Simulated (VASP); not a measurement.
# BaScO2F (P4/mmm) in VASP: further runs

BaScO2F is run at these levels: PBEsol; tasks: single point.

All numbers are computed with VASP 6.6.1; they aren't measurements. Logs are shortened: lines on timing, memory, paths and dates and some standing lists are left out, and cuts for length are marked.

## Step 1: The cell of the first run

It takes space group P4/mmm (No. 123, tetragonal). Conventional cell: a = 4.680 Å, b = 4.680 Å, c = 4.211 Å, α = 90.00°, β = 90.00°, γ = 90.00°. Ba (site symmetry 4/mmm) has 8 O at 3.15 Å and 4 F at 3.31 Å and 8 Sc at 3.92 Å and 2 Ba at 4.21 Å within 4.3 Å. Sc (site symmetry 4/mmm) has 2 F at 2.11 Å and 4 O at 2.34 Å within 2.8 Å. O (site symmetry mmm) has 2 Sc at 2.34 Å and 4 Ba at 3.15 Å and 4 F at 3.15 Å and 4 O at 3.31 Å within 3.4 Å. Within 2.8 Å of F (site symmetry 4/mmm) lie 2 Sc at 2.11 Å.

## Step 2: Single point, PBEsol (strain +0.1125 x Voigt [1, 1, 0, 0, 0, 0])

The input, INCAR:

```
SYSTEM = BaScO2F
PREC = Accurate
ENCUT = 520
EDIFF = 1E-6
ISMEAR = 0
SIGMA = 0.05
LREAL = .FALSE.
LASPH = .TRUE.
NELM = 60
ALGO = Normal
ISIF = 2
LWAVE = .FALSE.
LCHARG = .FALSE.
GGA = PS
NBANDS = 28
```

The input, KPOINTS:

```
regular mesh
0
G
  6 6 6
  0 0 0
```

The input, POSCAR:

```
BaScO2F
1.0
    4.6802285375      0.0000000000      0.0000000000
    0.0000000000      4.6802285375      0.0000000000
    0.0000000000      0.0000000000      4.2114130000
Ba Sc O F
1 1 2 1
Direct
    0.5000000000      0.5000000000      0.5000000000
    0.0000000000      0.0000000000      0.0000000000
    0.5000000000      0.0000000000      0.0000000000
    0.0000000000      0.5000000000      0.0000000000
    0.0000000000      0.0000000000      0.5000000000
```

Potentials or basis: VASP PAW PBE potentials, release 64 (Ba_sv, Sc_sv, O, F).

Run with:

```bash
$ cat potpaw_PBE.64/Ba_sv/POTCAR potpaw_PBE.64/Sc_sv/POTCAR potpaw_PBE.64/O/POTCAR potpaw_PBE.64/F/POTCAR > POTCAR
$ mpirun -np 1 vasp_std > vasp.out
```

OUTCAR:

```text
SYSTEM = BaScO2F
   PREC = Accurate
   ENCUT = 520
   EDIFF = 1E-6
   ISMEAR = 0
   LREAL = .FALSE.
   LASPH = .TRUE.
   NELM = 60
   ISIF = 2
   GGA = PS

 ion  position               nearest neighbor table
   1  0.500  0.500  0.500-   3 3.15   4 3.15   3 3.15   4 3.15   3 3.15   3 3.15   4 3.15   4 3.15
                             5 3.31   5 3.31   5 3.31   5 3.31   2 3.92   2 3.92   2 3.92   2 3.92
   2  0.000  0.000  0.000-   5 2.11   5 2.11   3 2.34   4 2.34   4 2.34   3 2.34   1 3.92   1 3.92
                             1 3.92   1 3.92   1 3.92   1 3.92   1 3.92   1 3.92
   3  0.500  0.000  0.000-   2 2.34   2 2.34   1 3.15   1 3.15   1 3.15   1 3.15
   4  0.000  0.500  0.000-   2 2.34   2 2.34   1 3.15   1 3.15   1 3.15   1 3.15
   5  0.000  0.000  0.500-   2 2.11   2 2.11   1 3.31   1 3.31   1 3.31   1 3.31

  LATTYP: Found a simple tetragonal cell.
 ALAT       =     4.6802285375
 C/A-ratio  =     0.8998306314

  Lattice vectors:

 A1 = (   4.6802285375,   0.0000000000,   0.0000000000)
 A2 = (   0.0000000000,   4.6802285375,   0.0000000000)
 A3 = (   0.0000000000,   0.0000000000,   4.2114130000)

Analysis of symmetry for initial positions (statically):
=====================================================================
 Subroutine PRICEL returns:
 Original cell was already a primitive cell.

 Routine SETGRP: Setting up the symmetry group for a
 simple tetragonal supercell.

 Subroutine GETGRP returns: Found 16 space group operations
 (whereof 16 operations were pure point group operations)
 out of a pool of 16 trial point group operations.

The static configuration has the point symmetry D_4h.

Analysis of symmetry for dynamics (positions and initial velocities):
=====================================================================
 Subroutine PRICEL returns:
 Original cell was already a primitive cell.

 Routine SETGRP: Setting up the symmetry group for a
 simple tetragonal supercell.

 Subroutine GETGRP returns: Found 16 space group operations
 (whereof 16 operations were pure point group operations)
 out of a pool of 16 trial point group operations.

The dynamic configuration has the point symmetry D_4h.

 Subroutine INISYM returns: Found 16 space group operations
 (whereof 16 operations are pure point group operations),
 and found     1 'primitive' translations

----------------------------------------------------------------------------------------

                                     Primitive cell

  volume of cell :      92.2491

  direct lattice vectors                    reciprocal lattice vectors
     4.680228537  0.000000000  0.000000000     0.213664780  0.000000000  0.000000000
     0.000000000  4.680228537  0.000000000     0.000000000  0.213664780  0.000000000
     0.000000000  0.000000000  4.211413000     0.000000000  0.000000000  0.237449996

  length of vectors
     4.680228537  4.680228537  4.211413000     0.213664780  0.213664780  0.237449996

  position of ions in fractional coordinates (direct lattice)
     0.500000000  0.500000000  0.500000000
     0.000000000  0.000000000  0.000000000
     0.500000000  0.000000000  0.000000000
     0.000000000  0.500000000  0.000000000
     0.000000000  0.000000000  0.500000000

  ion indices of the primitive-cell ions
   primitive index   ion index
                 1           1
                 2           2
                 3           3
                 4           4
                 5           5

----------------------------------------------------------------------------------------

 KPOINTS: regular mesh

Automatic generation of k-mesh.
 Grid dimensions read from file:
 generate k-points for:    6    6    6

 Generating k-lattice:

  Cartesian coordinates                     Fractional coordinates (reciprocal lattice)
     0.035610797  0.000000000  0.000000000     0.166666667  0.000000000  0.000000000
     0.000000000  0.035610797  0.000000000     0.000000000  0.166666667  0.000000000
     0.000000000  0.000000000  0.039574999     0.000000000  0.000000000  0.166666667

  Length of vectors
     0.035610797  0.035610797  0.039574999

  Shift w.r.t. Gamma in fractional coordinates (k-lattice)
     0.000000000  0.000000000  0.000000000

 Subroutine IBZKPT returns following result:
 ===========================================

 Found     40 irreducible k-points:

 Following reciprocal coordinates:
            Coordinates               Weight
  0.000000  0.000000  0.000000      1.000000
  0.166667  0.000000  0.000000      4.000000
  0.333333  0.000000  0.000000      4.000000
  0.500000  0.000000  0.000000      2.000000
  0.166667  0.166667  0.000000      4.000000
  0.333333  0.166667  0.000000      8.000000
[... 16 lines left out ...]
  0.333333  0.000000  0.333333      8.000000
  0.500000  0.000000  0.333333      4.000000
 [... further k-points ...]
   k-points           NKPTS =     40   k-points in BZ     NKDIM =     40   number of bands    NBANDS=     28
   number of dos      NEDOS =    301   number of ions     NIONS =      5
   total plane-waves  NPLWV =  41472
   dimension x,y,z NGX =    36 NGY =   36 NGZ =   32
   dimension x,y,z NGXF=    72 NGYF=   72 NGZF=   64
   ions per type =               1   1   2   1
   NGX,Y,Z   is equivalent  to a cutoff of  12.79, 12.79, 12.63 a.u.
   NGXF,Y,Z  is equivalent  to a cutoff of  25.58, 25.58, 25.26 a.u.
 SYSTEM =  BaScO2F
   PREC   = accura    normal or accurate (medium, high low for compatibility)
   ISTART =      0    job   : 0-new  1-cont  2-samecut
   ICHARG =      2    charge: 1-file 2-atom 10-const
   ISPIN  =      1    spin polarized calculation?
   LNONCOLLINEAR =      F non collinear calculations
   LSORBIT =      F    spin-orbit coupling
   LASPH  =      T    aspherical Exc in radial PAW
   ENCUT  =  520.0 eV  38.22 Ry    6.18 a.u.   8.70  8.70  7.83*2*pi/ulx,y,z
   NELM   =     60;   NELMIN=  2; NELMDL= -5     # of ELM steps
   EDIFF  = 0.1E-05   stopping-criterion for ELM
   LREAL  =      F    real-space projection
   EDIFFG = 0.1E-04   stopping-criterion for IOM
   NSW    =      0    number of steps for IOM
   IBRION =     -1    ionic relax: 0-MD 1-quasi-New 2-CG
   NFREE  =      0    steps in history (QN), initial steepest desc. (CG)
   ISIF   =      2    stress and relaxation
   ISYM   =      2    0-nonsym 1-usesym 2-fastsym
   POTIM  = 0.5000    time-step for ionic-motion
   TEBEG  =    0.0;   TEEND  =   0.0 temperature during run
   PSTRESS=    0.0 pullay stress
   NELECT =      40.0000    total number of electrons
   NUPDOWN=      -1.0000    fix difference up-down
   EMIN   =  10.00;   EMAX   =-10.00  energy-range for DOS
   EFERMI =   0.00;   METHOD = LEGACY
   ISMEAR =     0;   SIGMA  =   0.05  broadening in eV -4-tet -1-fermi 0-gaus
   EFERMI_NEDOS =   21; number of points for ismear=-14 and -15
   IALGO  =     38    algorithm
   IMIX   =      4    mixing-type and parameters
     AMIX     =   0.40;   BMIX     =  1.00
     AMIX_MAG =   1.60;   BMIX_MAG =  1.00
  volume/ion in A,a.u.               =      18.45       124.51
  Fermi-wavevector in a.u.,A,eV,Ry     =   1.239103  2.341566 20.890072  1.535377
  Thomas-Fermi vector in A             =   2.373601
   LORBIT       =      0    0 simple, 1 ext, 2 COOP (PROOUT), +10 PAW based schemes
   GGA     = PS    functional components
   LHFCALC =     F    Hartree Fock is set to
   AEXX    =    0.0000 exact exchange contribution
   IVDW    =     0    specifies the selected vdW correction
   LEPSILON=     F    determine dielectric tensor
   LRPA    =     F    only Hartree local field effects (RPA)
 non-spin polarized calculation
 Gauss-broadening in eV      SIGMA  =   0.05
  energy-cutoff  :      520.00
  volume of cell :       92.25
 maximum number of plane-waves:      2504
 NGX is ok and might be reduce to    36
   NGX = 17   NGY = 17   NGZ = 15

 number of electron      39.9999995 magnetization

 Free energy of the ion-electron system (eV)
  ---------------------------------------------------
  ext. energy  EPLUGINS =         0.00000000
  ---------------------------------------------------
  free energy    TOTEN  =       -36.61042689 eV

  energy without entropy =      -36.61042689  energy(sigma->0) =      -36.61042689

 E-fermi :   1.6475     XC(G=0):  -9.6005

 val. band max:        1.3611016449   @ k =   0.5000   0.5000   0.5000
 cond. band min:       3.8628305689   @ k =   0.0000   0.0000   0.0000
 fundamental gap:      2.5017289240
 Fermi energy:         1.6475241560

 k-point     1 :       0.0000    0.0000    0.0000
  band No.  band energies     occupation
      1     -47.7004      2.00000
      2     -26.5752      2.00000
      3     -26.2579      2.00000
      4     -26.2579      2.00000
      5     -25.1867      2.00000
      6     -22.3467      2.00000
[... 20 lines left out ...]
     27       5.4802      0.00000
     28       5.6781      0.00000

 k-point     2 :       0.1667    0.0000    0.0000
  band No.  band energies     occupation
      1     -47.7004      2.00000
      2     -26.5751      2.00000
      3     -26.2635      2.00000
      4     -26.2578      2.00000
      5     -25.1823      2.00000
      6     -22.3491      2.00000
[... 20 lines left out ...]
     27       5.5888      0.00000
     28       6.0094      0.00000

 k-point     3 :       0.3333    0.0000    0.0000
  band No.  band energies     occupation
      1     -47.7002      2.00000
      2     -26.5748      2.00000
      3     -26.2744      2.00000
      4     -26.2575      2.00000
      5     -25.1734      2.00000
      6     -22.3534      2.00000
[... 20 lines left out ...]
     27       5.9164      0.00000
     28       7.1175      0.00000

 k-point     4 :       0.5000    0.0000    0.0000
  band No.  band energies     occupation
      1     -47.7002      2.00000
      2     -26.5747      2.00000
      3     -26.2798      2.00000
      4     -26.2574      2.00000
      5     -25.1690      2.00000
      6     -22.3554      2.00000
[... 578 lines left out ...]
     27       6.7950      0.00000
     28       7.2627      0.00000

 k-point    23 :       0.3333    0.0000    0.3333
  band No.  band energies     occupation
      1     -47.6983      2.00000
      2     -26.8074      2.00000
      3     -26.2708      2.00000
      4     -26.2556      2.00000
      5     -25.1520      2.00000
      6     -21.9106      2.00000
[... 20 lines left out ...]
     27       7.0391      0.00000
     28       7.3459      0.00000

 k-point    24 :       0.5000    0.0000    0.3333
  band No.  band energies     occupation
      1     -47.6983      2.00000
      2     -26.8067      2.00000
      3     -26.2758      2.00000
      4     -26.2554      2.00000
      5     -25.1497      2.00000
      6     -21.9123      2.00000
[... 20 lines left out ...]
     27       7.3151      0.00000
     28       7.3912      0.00000

 [... further k-points ...]
[... 5 lines left out ...]
  --------------------------------------------------------------------------------------
  -------------------------------------------------------------------------------------
  Total      -12.2992604    -12.2992604     -6.1002175      0.0000000     -0.0000000      0.0000000
  in kB     -213.6129737   -213.6129737   -105.9482897      0.0000000     -0.0000000      0.0000000
  external PRESSURE =    -177.7247457 kB  Pullay stress =       0.0000000 kB

 VOLUME and BASIS-vectors are now :
 -----------------------------------------------------------------------------
  energy-cutoff  :      520.00
  volume of cell :       92.25
      direct lattice vectors                 reciprocal lattice vectors
     4.680228537  0.000000000  0.000000000     0.213664780  0.000000000  0.000000000
     0.000000000  4.680228537  0.000000000     0.000000000  0.213664780  0.000000000
     0.000000000  0.000000000  4.211413000     0.000000000  0.000000000  0.237449996

 POSITION                                       TOTAL-FORCE (eV/Angst)
 -----------------------------------------------------------------------------------
      2.34011      2.34011      2.10571         0.000000      0.000000      0.000000
      0.00000      0.00000      0.00000         0.000000      0.000000      0.000000
      2.34011      0.00000      0.00000         0.000000      0.000000      0.000000
      0.00000      2.34011      0.00000         0.000000      0.000000      0.000000
      0.00000      0.00000      2.10571         0.000000      0.000000      0.000000
 -----------------------------------------------------------------------------------
    total drift:                                0.000000      0.000000     -0.000000

  FREE ENERGIE OF THE ION-ELECTRON SYSTEM (eV)
  ---------------------------------------------------
  free  energy   TOTEN  =       -36.6104268898 eV

  energy  without entropy=      -36.6104268898  energy(sigma->0) =      -36.61042689
```

Run time: 60 s. Hardware: 1 thread of Intel Xeon 6975P-C (Granite Rapids), shared host; peak memory 0.27 GiB.

What came out:

```
Free energy            : -36.6104 eV
Pressure               : -17.8 GPa
Band gap on the k mesh : 2.50 eV (least direct gap 2.81 eV)
```

Caveat: the cell differs from its parent crystal (strain +0.1125 x Voigt [1, 1, 0, 0, 0, 0]); the pressure is far from zero, so the cell isn’t at rest at this level; the potentials were made for another functional, which shifts forces and pressure; spin-orbit coupling is left out, which moves the levels of the heavy elements. A k mesh can miss the band edges.

(Continued in part 2 of 2.)
